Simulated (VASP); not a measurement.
# TlF: NMR shieldings, part 2 of 2

What are the shielding tensors of TlF? The cell has space group I4/mmm. The start is a cell from a database of measured crystal structures.

VASP 6.6.1, plane waves and PAW; the level of theory is named at each step.

So far. Step 2 (Ground state): The cell has a gap of 2.40 eV on this mesh and a pressure of -3.1 GPa, which holds the misfit of the given cell and coordinates with this functional, and any error of cutoff, mesh and data sets. Spin-orbit coupling is left out, which can shift or reorder these edges.

**3. Shielding tensors**

This step: chemical shifts by linear response (GIPAW), LDA; plane waves and PAW (Tl_d, F) (VASP 6.6.1).

LCHIMAG computes the induced currents by linear response. It needs tightly converged orbitals and a cutoff well above the default; LEFG adds the field gradients at no cost.

INCAR reads:

```
SYSTEM = TlF
PREC = Accurate
ENCUT = 560
EDIFF = 1E-09
NELM = 100
ISMEAR = 0
SIGMA = 0.01
LREAL = .FALSE.
ALGO = Normal
GGA = CA
NBANDS = 16
LWAVE = .FALSE.
LCHARG = .FALSE.
KPAR = 2
LCHIMAG = .TRUE.
LEFG = .TRUE.
DQ = 0.001
ICHIBARE = 1
LNMR_SYM_RED = .TRUE.
```

POSCAR reads:

```
TlF
1.0
   -1.9020000000      1.9020000000      3.0600000000
    1.9020000000     -1.9020000000      3.0600000000
    1.9020000000      1.9020000000     -3.0600000000
Tl F
1 1
Direct
    0.0000000000      0.0000000000      0.0000000000
    0.5000000000      0.5000000000      0.0000000000
```

KPOINTS reads:

```
Automatic mesh
0
Gamma
12 12 12
0 0 0
```

Potentials, in the order of the species: Tl_d and F (LDA family, release 64).

The run is started by

```console
$ mpirun -np 2 vasp_std
```

Output:

```text
[banner, memory and clock lines left out]
running    2 mpi-ranks, on    1 nodes
 distrk:  each k-point on    1 cores,    2 groups
 distr:  one band on    1 cores,    1 groups

 POSCAR found type information on POSCAR TlF
 POSCAR found :  2 types and       2 ions
 LDA part: xc-table for (Slater(with rela. corr.)+CA(PZ))
 , standard interpolation
 POSCAR, INCAR and KPOINTS ok, starting setup
 FFT: planning ... GRIDC
 FFT: planning ... GRID_SOFT
 FFT: planning ... GRID
 WAVECAR not read
 entering main loop
       N       E                     dE             d eps       ncg     rms          rms(c)
DAV:   1     0.103611888938E+03    0.10361E+03   -0.11463E+04  5424   0.122E+03
DAV:   2    -0.673804417734E+01   -0.11035E+03   -0.10731E+03  6320   0.277E+02
DAV:   3    -0.957218236829E+01   -0.28341E+01   -0.28310E+01  6344   0.421E+01
DAV:   4    -0.958515675029E+01   -0.12974E-01   -0.12974E-01  6864   0.310E+00
DAV:   5    -0.958526746415E+01   -0.11071E-03   -0.11071E-03  6592   0.283E-01    0.598E+00
DAV:   6    -0.844685729118E+01    0.11384E+01   -0.48650E+00  5248   0.191E+01    0.336E+00
DAV:   7    -0.839713139682E+01    0.49726E-01   -0.37945E-01  5704   0.419E+00    0.161E+00
DAV:   8    -0.836279209975E+01    0.34339E-01   -0.84665E-02  5904   0.249E+00    0.297E-01
DAV:   9    -0.836230744390E+01    0.48466E-03   -0.50040E-03  6560   0.447E-01    0.983E-02
DAV:  10    -0.836247102384E+01   -0.16358E-03   -0.55227E-04  6056   0.182E-01    0.402E-02
DAV:  11    -0.836239774707E+01    0.73277E-04   -0.14269E-04  6088   0.853E-02    0.103E-02
DAV:  12    -0.836239596553E+01    0.17815E-05   -0.10514E-05  6024   0.244E-02    0.436E-03
DAV:  13    -0.836239557052E+01    0.39502E-06   -0.41098E-06  6736   0.131E-02    0.257E-03
DAV:  14    -0.836239546201E+01    0.10850E-06   -0.93416E-07  6064   0.595E-03    0.419E-04
DAV:  15    -0.836239546319E+01   -0.11823E-08   -0.31056E-08  6112   0.115E-03    0.193E-04
DAV:  16    -0.836239546298E+01    0.21828E-09   -0.27651E-09  6408   0.438E-04
ion   1
     0.0000000     0.0000000     0.0000000    -0.9332152     0.0000000    -0.0000000
     0.0000685     0.0000000     0.0000000    -0.9332152     0.0000000    -0.0000000
     0.0000943     0.0000000     0.0000000    -0.9332152     0.0000000    -0.0000000
     0.0001298     0.0000000     0.0000000    -0.9332152     0.0000000    -0.0000000
     0.0001788     0.0000000     0.0000000    -0.9332152     0.0000000    -0.0000000

     0.0000000     0.0000000     0.0000000   -87.6630032     0.0000000     0.0000000
     0.0000685     0.0000000     0.0000000   -87.5760745     0.0000000     0.0000000
     0.0000943     0.0000000     0.0000000   -87.5371837     0.0000000     0.0000000
     0.0001298     0.0000000     0.0000000   -87.4794691     0.0000000     0.0000000
     0.0001788     0.0000000     0.0000000   -87.3942297     0.0000000     0.0000000

ion   2
     0.0000000     0.0000000    -0.0000000     0.2172331     0.0000000    -0.0000000
     0.0000310     0.0000000    -0.0000000     0.2172331     0.0000000    -0.0000000
     0.0000427     0.0000000    -0.0000000     0.2172331     0.0000000    -0.0000000
     0.0000588     0.0000000    -0.0000000     0.2172331     0.0000000    -0.0000000
     0.0000810     0.0000000    -0.0000000     0.2172331     0.0000000    -0.0000000

     0.0000000     0.0000000    -0.0000000     1.2193362     0.0000000    -0.0000000
     0.0000310     0.0000000    -0.0000000     1.2193356     0.0000000    -0.0000000
     0.0000427     0.0000000    -0.0000000     1.2193353     0.0000000    -0.0000000
     0.0000588     0.0000000    -0.0000000     1.2193347     0.0000000    -0.0000000
     0.0000810     0.0000000    -0.0000000     1.2193338     0.0000000    -0.0000000

   1 F= -.83623955E+01 E0= -.83623955E+01  d E =-.479304E-20
DAV:   1    -0.119498613539E+03   -0.11950E+03    0.00000E+00     0   0.000E+00
DAV:   2    -0.119498613539E+03    0.00000E+00    0.00000E+00     0   0.000E+00
BDIR= 1  IDIR= 2  IQ= -1
DAV:   1    -0.238999444714E+03   -0.23900E+03   -0.26004E-02  6296   0.987E-01
DAV:   2    -0.238999506901E+03   -0.62188E-04   -0.62188E-04  5824   0.182E-01
DAV:   3    -0.238999507163E+03   -0.26184E-06   -0.26185E-06  7304   0.126E-02
DAV:   4    -0.238999507166E+03   -0.29667E-08   -0.29543E-08  6600   0.131E-03
DAV:   5    -0.238999507166E+03   -0.47294E-10   -0.43609E-10  6096   0.147E-04
       N       E                     dE             d eps       ncg     rms
RMM:   1    -0.760821287837E+02   -0.76082E+02   -0.10703E+02  9868   0.643E+01
RMM:   2    -0.783554586373E+02   -0.22733E+01   -0.78893E+00 10457   0.734E+00
RMM:   3    -0.785054655794E+02   -0.15001E+00   -0.24333E-01 10545   0.104E+00
RMM:   4    -0.785119074827E+02   -0.64419E-02   -0.20977E-02 10537   0.208E-01
RMM:   5    -0.785124256656E+02   -0.51818E-03   -0.11613E-03 10570   0.461E-02
RMM:   6    -0.785124588909E+02   -0.33225E-04   -0.11027E-04 10429   0.107E-02
RMM:   7    -0.785124623940E+02   -0.35032E-05   -0.73594E-06  9277   0.278E-03
RMM:   8    -0.785124626792E+02   -0.28520E-06   -0.88141E-07  7275   0.742E-04
RMM:   9    -0.785124627146E+02   -0.35364E-07   -0.70963E-08  6445   0.237E-04
RMM:  10    -0.785124627178E+02   -0.32389E-08   -0.93211E-09  5887   0.973E-05
RMM:  11    -0.785124627183E+02   -0.41615E-09   -0.79228E-10  5485   0.590E-05
BDIR= 1  IDIR= 2  IQ=  0
DAV:   1    -0.238997323024E+03   -0.23900E+03   -0.91646E-10  3472   0.222E-04
DAV:   2    -0.238997323024E+03    0.21146E-10   -0.30893E-11  3304   0.419E-05
       N       E                     dE             d eps       ncg     rms
RMM:   1    -0.760827040913E+02   -0.76083E+02   -0.10700E+02  9865   0.643E+01
RMM:   2    -0.783554156470E+02   -0.22727E+01   -0.78932E+00 10416   0.734E+00
RMM:   3    -0.785058398835E+02   -0.15042E+00   -0.24605E-01 10480   0.104E+00
RMM:   4    -0.785122132527E+02   -0.63734E-02   -0.20941E-02 10499   0.207E-01
RMM:   5    -0.785127128032E+02   -0.49955E-03   -0.11309E-03 10522   0.454E-02
RMM:   6    -0.785127433526E+02   -0.30549E-04   -0.10721E-04 10350   0.104E-02
RMM:   7    -0.785127465401E+02   -0.31876E-05   -0.68126E-06  9202   0.265E-03
RMM:   8    -0.785127467825E+02   -0.24240E-06   -0.81489E-07  7226   0.704E-04
RMM:   9    -0.785127468131E+02   -0.30530E-07   -0.63087E-08  6330   0.223E-04
RMM:  10    -0.785127468156E+02   -0.25586E-08   -0.82029E-09  5801   0.923E-05
RMM:  11    -0.785127468160E+02   -0.33887E-09   -0.66423E-10  5416   0.574E-05
BDIR= 1  IDIR= 2  IQ=  1
DAV:   1    -0.238995048540E+03   -0.23900E+03   -0.26007E-02  6328   0.987E-01
DAV:   2    -0.238995110701E+03   -0.62161E-04   -0.62161E-04  5816   0.182E-01
[...]
N       E                     dE             d eps       ncg     rms
RMM:   1    -0.755015654999E+02   -0.75502E+02   -0.11432E+02  9639   0.645E+01
RMM:   2    -0.781387804270E+02   -0.26372E+01   -0.76189E+00 10274   0.759E+00
RMM:   3    -0.783123332999E+02   -0.17355E+00   -0.25829E-01 10284   0.109E+00
RMM:   4    -0.783200838364E+02   -0.77505E-02   -0.19017E-02 10376   0.224E-01
RMM:   5    -0.783206339063E+02   -0.55007E-03   -0.88816E-04 10351   0.486E-02
RMM:   6    -0.783206670312E+02   -0.33125E-04   -0.75781E-05 10361   0.122E-02
RMM:   7    -0.783206703046E+02   -0.32734E-05   -0.50541E-06  9173   0.298E-03
RMM:   8    -0.783206705404E+02   -0.23581E-06   -0.54935E-07  7041   0.813E-04
RMM:   9    -0.783206705642E+02   -0.23769E-07   -0.34635E-08  6213   0.232E-04
RMM:  10    -0.783206705661E+02   -0.19477E-08   -0.42588E-09  5662   0.955E-05
RMM:  11    -0.783206705664E+02   -0.24342E-09   -0.39512E-10  5276   0.579E-05
BDIR= 3  IDIR= 1  IQ=  0
DAV:   1    -0.238997323024E+03   -0.23900E+03   -0.91644E-10  3472   0.222E-04
DAV:   2    -0.238997323024E+03   -0.32600E-10   -0.30787E-11  3304   0.419E-05
       N       E                     dE             d eps       ncg     rms
RMM:   1    -0.754714442440E+02   -0.75471E+02   -0.11420E+02  9639   0.645E+01
RMM:   2    -0.780958653690E+02   -0.26244E+01   -0.75678E+00 10264   0.759E+00
RMM:   3    -0.782671976162E+02   -0.17133E+00   -0.25412E-01 10286   0.109E+00
RMM:   4    -0.782749284880E+02   -0.77309E-02   -0.18860E-02 10367   0.223E-01
RMM:   5    -0.782754889839E+02   -0.56050E-03   -0.95323E-04 10375   0.492E-02
RMM:   6    -0.782755223472E+02   -0.33363E-04   -0.73904E-05 10354   0.122E-02
RMM:   7    -0.782755255255E+02   -0.31784E-05   -0.49751E-06  9192   0.298E-03
RMM:   8    -0.782755257543E+02   -0.22871E-06   -0.52687E-07  7025   0.807E-04
RMM:   9    -0.782755257775E+02   -0.23216E-07   -0.34061E-08  6239   0.234E-04
RMM:  10    -0.782755257794E+02   -0.19124E-08   -0.42301E-09  5689   0.967E-05
RMM:  11    -0.782755257796E+02   -0.23068E-09   -0.37885E-10  5291   0.576E-05
BDIR= 3  IDIR= 1  IQ=  1
DAV:   1    -0.239006172199E+03   -0.23901E+03   -0.25665E-02  6080   0.989E-01
DAV:   2    -0.239006237836E+03   -0.65636E-04   -0.65636E-04  5984   0.186E-01
DAV:   3    -0.239006238096E+03   -0.26055E-06   -0.26056E-06  7136   0.127E-02
DAV:   4    -0.239006238099E+03   -0.30714E-08   -0.30757E-08  6560   0.135E-03
DAV:   5    -0.239006238099E+03   -0.37545E-10   -0.46702E-10  6024   0.154E-04
       N       E                     dE             d eps       ncg     rms
RMM:   1    -0.754409651625E+02   -0.75441E+02   -0.11408E+02  9635   0.645E+01
RMM:   2    -0.780506367678E+02   -0.26097E+01   -0.74971E+00 10277   0.758E+00
RMM:   3    -0.782217999161E+02   -0.17116E+00   -0.25289E-01 10275   0.109E+00
RMM:   4    -0.782294497400E+02   -0.76498E-02   -0.18945E-02 10389   0.223E-01
RMM:   5    -0.782299984883E+02   -0.54875E-03   -0.91834E-04 10361   0.487E-02
RMM:   6    -0.782300302658E+02   -0.31777E-04   -0.71417E-05 10365   0.120E-02
RMM:   7    -0.782300332697E+02   -0.30039E-05   -0.45718E-06  9175   0.292E-03
RMM:   8    -0.782300334826E+02   -0.21284E-06   -0.50261E-07  7045   0.798E-04
RMM:   9    -0.782300335042E+02   -0.21585E-07   -0.32341E-08  6227   0.231E-04
RMM:  10    -0.782300335058E+02   -0.16397E-08   -0.37174E-09  5700   0.935E-05
RMM:  11    -0.782300335060E+02   -0.19617E-09   -0.31836E-10  5286   0.566E-05
BDIR= 3  IDIR= 2  IQ= -1
DAV:   1    -0.238999444714E+03   -0.23900E+03   -0.26004E-02  6296   0.987E-01
DAV:   2    -0.238999506901E+03   -0.62188E-04   -0.62188E-04  5824   0.182E-01
DAV:   3    -0.238999507163E+03   -0.26185E-06   -0.26185E-06  7304   0.126E-02
DAV:   4    -0.238999507166E+03   -0.29702E-08   -0.29543E-08  6600   0.131E-03
DAV:   5    -0.238999507166E+03   -0.26375E-10   -0.43580E-10  6096   0.147E-04
       N       E                     dE             d eps       ncg     rms
RMM:   1    -0.762883999476E+02   -0.76288E+02   -0.11784E+02  9851   0.646E+01
RMM:   2    -0.788197896420E+02   -0.25314E+01   -0.66256E+00 10541   0.759E+00
RMM:   3    -0.789997137927E+02   -0.17992E+00   -0.27156E-01 10615   0.115E+00
RMM:   4    -0.790091523824E+02   -0.94386E-02   -0.24018E-02 10678   0.252E-01
RMM:   5    -0.790098451521E+02   -0.69277E-03   -0.11750E-03 10643   0.540E-02
RMM:   6    -0.790098896257E+02   -0.44474E-04   -0.10296E-04 10661   0.137E-02
RMM:   7    -0.790098936801E+02   -0.40544E-05   -0.62891E-06  9519   0.323E-03
RMM:   8    -0.790098940267E+02   -0.34657E-06   -0.87358E-07  7472   0.902E-04
RMM:   9    -0.790098940633E+02   -0.36670E-07   -0.58007E-08  6664   0.259E-04
RMM:  10    -0.790098940669E+02   -0.35428E-08   -0.94460E-09  6144   0.104E-04
RMM:  11    -0.790098940673E+02   -0.42010E-09   -0.65776E-10  5783   0.599E-05
BDIR= 3  IDIR= 2  IQ=  0
DAV:   1    -0.238997323024E+03   -0.23900E+03   -0.91642E-10  3472   0.222E-04
DAV:   2    -0.238997323024E+03   -0.17707E-10   -0.30534E-11  3304   0.419E-05
       N       E                     dE             d eps       ncg     rms
RMM:   1    -0.763027901317E+02   -0.76303E+02   -0.11789E+02  9849   0.646E+01
RMM:   2    -0.788407949946E+02   -0.25380E+01   -0.66432E+00 10525   0.759E+00
RMM:   3    -0.790216116560E+02   -0.18082E+00   -0.26980E-01 10626   0.116E+00
RMM:   4    -0.790312137096E+02   -0.96021E-02   -0.24449E-02 10672   0.255E-01
RMM:   5    -0.790319367691E+02   -0.72306E-03   -0.12379E-03 10645   0.550E-02
RMM:   6    -0.790319830243E+02   -0.46255E-04   -0.10698E-04 10657   0.139E-02
RMM:   7    -0.790319871834E+02   -0.41591E-05   -0.65268E-06  9528   0.323E-03
RMM:   8    -0.790319875431E+02   -0.35966E-06   -0.92805E-07  7447   0.905E-04
RMM:   9    -0.790319875828E+02   -0.39668E-07   -0.64586E-08  6663   0.262E-04
RMM:  10    -0.790319875867E+02   -0.39326E-08   -0.11252E-08  6160   0.106E-04
RMM:  11    -0.790319875872E+02   -0.49378E-09   -0.81025E-10  5809   0.608E-05
BDIR= 3  IDIR= 2  IQ=  1
DAV:   1    -0.238995048540E+03   -0.23900E+03   -0.26007E-02  6328   0.987E-01
DAV:   2    -0.238995110701E+03   -0.62161E-04   -0.62161E-04  5816   0.182E-01
DAV:   3    -0.238995110963E+03   -0.26213E-06   -0.26212E-06  7288   0.126E-02
DAV:   4    -0.238995110966E+03   -0.29273E-08   -0.29453E-08  6584   0.131E-03
DAV:   5    -0.238995110966E+03   -0.59856E-10   -0.43432E-10  6056   0.146E-04
       N       E                     dE             d eps       ncg     rms
RMM:   1    -0.763350825693E+02   -0.76335E+02   -0.11814E+02  9849   0.646E+01
RMM:   2    -0.788635982383E+02   -0.25285E+01   -0.66148E+00 10535   0.758E+00
RMM:   3    -0.790432097835E+02   -0.17961E+00   -0.26959E-01 10627   0.116E+00
RMM:   4    -0.790527944869E+02   -0.95847E-02   -0.24475E-02 10676   0.255E-01
RMM:   5    -0.790535088862E+02   -0.71440E-03   -0.12314E-03 10642   0.550E-02
RMM:   6    -0.790535548089E+02   -0.45923E-04   -0.10761E-04 10663   0.140E-02
RMM:   7    -0.790535589273E+02   -0.41184E-05   -0.65814E-06  9505   0.323E-03
RMM:   8    -0.790535592887E+02   -0.36141E-06   -0.97631E-07  7470   0.913E-04
RMM:   9    -0.790535593290E+02   -0.40363E-07   -0.67988E-08  6670   0.258E-04
RMM:  10    -0.790535593331E+02   -0.40800E-08   -0.12792E-08  6173   0.104E-04
RMM:  11    -0.790535593337E+02   -0.55107E-09   -0.98408E-10  5773   0.608E-05
       N       E                     dE             d eps       ncg     rms
RLQ:   1    -0.365459661513E+01   -0.36546E+01   -0.57644E+00  7866   0.137E+01
RLQ:   2    -0.374132879945E+01   -0.86732E-01   -0.17244E-01  9503   0.227E+00
RLQ:   3    -0.374431486649E+01   -0.29861E-02   -0.49301E-03  9345   0.218E-01
RLQ:   4    -0.374445768619E+01   -0.14282E-03   -0.31972E-04  9488   0.379E-02
RLQ:   5    -0.374446691148E+01   -0.92253E-05   -0.18479E-05  9009   0.750E-03
RLQ:   6    -0.374446750923E+01   -0.59775E-06   -0.14376E-06  8425   0.172E-03
RLQ:   7    -0.374446756171E+01   -0.52476E-07   -0.10651E-07  6024   0.429E-04
RLQ:   8    -0.374446756619E+01   -0.44845E-08   -0.10917E-08  4601   0.138E-04
RLQ:   9    -0.374446756668E+01   -0.49413E-09   -0.10107E-09  3898   0.676E-05
```

It took 34 min on 2 MPI ranks of AMD EPYC 7R43, shared host; peak memory 1.5 GiB; 67 min of CPU time.

From OUTCAR (step 3):

```text
The static configuration has the point symmetry D_4h.

 Found    163 irreducible k-points:

   k-points           NKPTS =    163   k-points in BZ     NKDIM =    163   number of bands    NBANDS=     16

   dimension x,y,z NGX =    32 NGY =   32 NGZ =   32
   dimension x,y,z NGXF=    64 NGYF=   64 NGZF=   64

   ENCUT  =  560.0 eV  41.16 Ry    6.42 a.u.   7.86  7.86  7.86*2*pi/ulx,y,z

   NELECT =      20.0000    total number of electrons

  Total       -0.6123108     -0.6123108     -1.2870361      0.0000000      0.0000000      0.0000000
  in kB      -22.1554243    -22.1554243    -46.5692103      0.0000000      0.0000000      0.0000000
  external PRESSURE =     -30.2933530 kB  Pullay stress =       0.0000000 kB

  energy-cutoff  :      560.00
  volume of cell :       44.28
      direct lattice vectors                 reciprocal lattice vectors
    -1.902000000  1.902000000  3.060000000     0.000000000  0.262881178  0.163398693
     1.902000000 -1.902000000  3.060000000     0.262881178  0.000000000  0.163398693
     1.902000000  1.902000000 -3.060000000     0.262881178  0.262881178  0.000000000

 POSITION                                       TOTAL-FORCE (eV/Angst)
 -----------------------------------------------------------------------------------
      0.00000      0.00000      0.00000         0.000000      0.000000      0.000000
      0.00000      0.00000      3.06000        -0.000000     -0.000000     -0.000000
 -----------------------------------------------------------------------------------
    total drift:                               -0.000000      0.000000     -0.000000

 Electric field gradients after diagonalization (V/A^2)
 (convention: |V_zz| > |V_xx| > |V_yy|)
----------------------------------------------------------------------
 ion       V_xx      V_yy      V_zz     asymmetry (V_yy - V_xx)/ V_zz
----------------------------------------------------------------------
   1     -55.389   -55.388   110.777       0.000
   2       1.101     1.087    -2.188       0.006
----------------------------------------------------------------------

  ORBITAL MAGNETIC SUSCEPTIBILITY, excluding core contribution
 -------------------------------------------------------------
  Approximate magnetic susceptibility, pGv (10^-6 cm^3/mole)
     1        -31.209480          0.000000          0.000000
     2          0.000000        -31.209480         -0.000000
     3          0.000000          0.000000        -29.201757
 -------------------------------------------------------------
  Approximate magnetic susceptibility, vGv (10^-6 cm^3/mole)
     1        -25.589573          0.000000          0.000000
     2          0.000000        -25.589573          0.000000
     3          0.000000          0.000000        -24.491631

  CSA tensor (J. Mason, Solid State Nucl. Magn. Reson. 2, 285 (1993))
  for chemical shielding  (including the isotropic core contribution)

  BDIR labels direction of applied magnetic field (i.e. B0)
  For BDIR==1, B0 along x-axis, etc.
  Induced field listed along cartesian directions for each BDIR
 ------------------------------------------------------------------------------------------
                 EXCLUDING G=0 CONTRIBUTION              INCLUDING G=0 CONTRIBUTION
 ------------------------------------------------------------------------------------------
  ion  BDIR            X           Y           Z                X           Y           Z
          (   iso_shield        span        skew ) (   iso_shield        span        skew )
 ------------------------------------------------------------------------------------------
    1     1    9502.0988      0.0000      0.0000        9516.0754      0.0000      0.0000
          2       0.0000   9502.0988     -0.0000           0.0000   9516.0754     -0.0000
          3       0.0000      0.0000   9154.2365          -0.0000      0.0000   9167.5823
          (    9386.1447    347.8623     -1.0000 ) (    9399.9110    348.4930     -1.0000 )

    2     1     108.9640      0.0000      0.0000         122.9406      0.0000      0.0000
          2       0.0000    108.9640      0.0000           0.0000    122.9406      0.0000
          3      -0.0000      0.0000    168.1745          -0.0000      0.0000    181.5203
          (     128.7009     59.2105      1.0000 ) (     142.4672     58.5797      1.0000 )
 ------------------------------------------------------------------------------------------

[... 3 parts as in an earlier step ...]

[... 2 further parts left out ...]
```

Spin-orbit coupling is left out, which changes shieldings on and beside heavy atoms by much.

This step gave:

- free energy (TOTEN): -8.362 eV
- Fermi energy: 1.963 eV
- pressure: -3.029 GPa
- gap on the k-mesh: 1.859 eV
- least direct gap on the k-mesh: 1.859 eV

Valence and core; the G = 0 term is that of a spherical sample. NMR shielding, by row:

| atom | isotropic shielding (ppm) | span (ppm) | skew | isotropic shielding without the G = 0 term (ppm) |
| --- | --- | --- | --- | --- |
| Tl1 | 9400 | 348.5 | -1 | 9386 |
| F2 | 142.5 | 58.58 | 1 | 128.7 |

Electric field gradients, by row:

| atom | Vxx (V/Å²) | Vyy (V/Å²) | Vzz (V/Å²) | asymmetry |
| --- | --- | --- | --- | --- |
| Tl1 | -55.39 | -55.39 | 110.8 | 0 |
| F2 | 1.101 | 1.087 | -2.188 | 0.006 |

**4. Outcome**

```yaml
tl_isotropic_shielding: 9399.9 ppm
f_isotropic_shielding: 142.5 ppm
```

**Reading.** At LDA the isotropic shieldings are Tl 9399.9 ppm; F 142.5 ppm. The widest tensor is that of Tl1, with a span (largest less smallest principal value) of 348 ppm. The largest field gradient is Vzz = 111 V/Å² at Tl1. Shifts were not obtained, since a shift is the shielding of a reference compound, computed alike, less these values. The G = 0 term is the part set by the sample's shape, taken here for a sphere. Spin-orbit effects on the shifts of and near heavy atoms are left out. No finer mesh was run. The cell has space group I4/mmm. The given cell is kept, although it stands at -3.0 GPa at LDA and ENCUT = 560 eV, which holds the mismatch of the given cell with this functional and any basis-set error.

[Lines on the potential files, build, host, timing and source positions are cut from VASP's logs without a mark.]

[Logs are printed without paths, hosts, clocks, repeated set-up lines and the standing remarks that a program may print on its own settings, such as how far it seeks lower states.]

[Hosts, paths, dates, database ids (printed as entryN), source tags and the programs' standing remarks are cut or masked in the printed files.]
